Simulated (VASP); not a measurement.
Write the native input for VASP 6.6.1 that does the following.

| Property | Result |
| --- | --- |
| Task | work function |
| Functional | PBE |
| Potentials or basis | VASP PAW PBE potentials, release 64 (As, Y_sv) |
| Cutoff | 520 eV |
| k mesh | 8 × 8 × 1 |
| Occupations | gaussian, width 0.05 eV |
| Spin | no spin polarisation |
| Dipole correction | yes |
| Further INCAR settings | ALGO = Normal; EDIFF = 1e-06 |

The structure of Y4As5 lies in POSCAR:

```
Y4As5
1.0
    4.0913198359      0.0000000000      0.0000000000
   -2.0456599180      3.5431869129      0.0000000000
    0.0000000000      0.0000000000     28.3621946301
As Y
5 4
Direct
    0.3333333333      0.6666666667      0.2644365183
    0.0000000000      0.0000000000      0.3822182592
    0.6666666667      0.3333333333      0.5000000000
    0.3333333333      0.6666666667      0.6177817408
    0.0000000000      0.0000000000      0.7355634817
    0.6666666667      0.3333333333      0.3233273887
    0.3333333333      0.6666666667      0.4411091296
    0.0000000000      0.0000000000      0.5588908704
    0.6666666667      0.3333333333      0.6766726113
```

The cell isn't the ideal one: the (1 1 1) slab of YAs, cut from the database cell, not relaxed.

These files were run (other wordings do the same):

INCAR

```
SYSTEM = Y4As5
PREC = Accurate
ENCUT = 520
EDIFF = 1E-6
ISMEAR = 0
SIGMA = 0.05
LREAL = .FALSE.
LASPH = .TRUE.
NELM = 60
ALGO = Normal
ISIF = 2
LWAVE = .FALSE.
LCHARG = .TRUE.
LDIPOL = .TRUE.
IDIPOL = 3
DIPOL = 0.5 0.5 0.500
GGA = PE
LELF = .TRUE.
LVHAR = .TRUE.
LVACPOTAV = .TRUE.
```

KPOINTS

```
regular mesh
0
G
  8 8 1
  0 0 0
```

Potentials or basis: VASP PAW PBE potentials, release 64 (As, Y_sv).

The run is started by

```sh
$ cat potpaw_PBE.64/As/POTCAR potpaw_PBE.64/Y_sv/POTCAR > POTCAR
$ mpirun -np 1 vasp_std > vasp.out
```

It gave:

```yaml
Largest_force: 0.238 eV/Å
Band_gap_on_the_k_mesh: none (metal or under the smearing width)
Work_function_of_the_upper_face: 6.02 eV
Work_function_of_the_lower_face: 6.02 eV
```

Run time: 5.9 min on 1 thread of AMD EPYC 7R13 Processor (Zen 3), with other jobs on the host, peak memory 0.51 GiB.
